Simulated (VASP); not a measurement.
**RuW under changes of volume**

One of the cells (14.809 Å³/atom); the others are scaled copies at fixed shape and fractional positions:

```
W Ru
1.0
     2.77653    0.00000    0.00000
    -1.38826    2.40454    0.00000
     0.00000    0.00000    4.43630
W Ru
1 1
Direct
  0.66667 0.33333 0.00000
  0.00000 0.00000 0.50000
```

The cell comes from a database or a generator and needn't be the stable form of this composition.

| Item | Value |
| --- | --- |
| Program | VASP 6.6.1 |
| Functional | r2SCAN |
| Potentials or basis | VASP PAW PBE potentials, release 64 (W_sv, Ru_pv) |
| Cutoff | 520 eV |
| k mesh | 10 × 10 × 6 |
| Occupations | fermi-dirac, width 0.05 eV |
| Spin | no spin polarisation |

| volume (Å³/atom) | energy over the lowest point (meV/atom) | pressure (GPa) |
| --- | --- | --- |
| 14.217 | 25.59 | 14.2 |
| 14.513 | ? | ? |
| 14.809 | 0.00 | -0.1 |
| 15.105 | 5.61 | -6.1 |
| 15.401 | 21.80 | -11.5 |

Question: What does the run at 14.513 Å³/atom give?

Answer: Energy over the lowest point 6.23 meV/atom; pressure 6.7 GPa.

Worked out: A Birch-Murnaghan fit of order 2 (a polynomial in V^(-2/3)) to the other rows has its minimum at 14.81 Å³/atom with B0 = V·E''(V) = 319 GPa at fixed shape and positions, which overstates the stiffness. It gives 6.28 meV/atom at 14.513 Å³/atom, against the run's 6.23, and -dE/dV = 6.8 GPa, against 6.7.

Energies are extrapolated to zero smearing.

Caveats: the PAW data sets were made with another functional, which shifts forces and pressure a little.

Time and hardware: 5 timed runs behind this (r2SCAN equation of state; inputs of 2 atoms) needed 53 to 54 s of wall time each (median 54 s), on one MPI rank of Intel Xeon 6975P-C (Granite Rapids). Launch command: `mpirun -np 1 vasp_std > vasp.out`. The hosts were shared, so the times are rough.
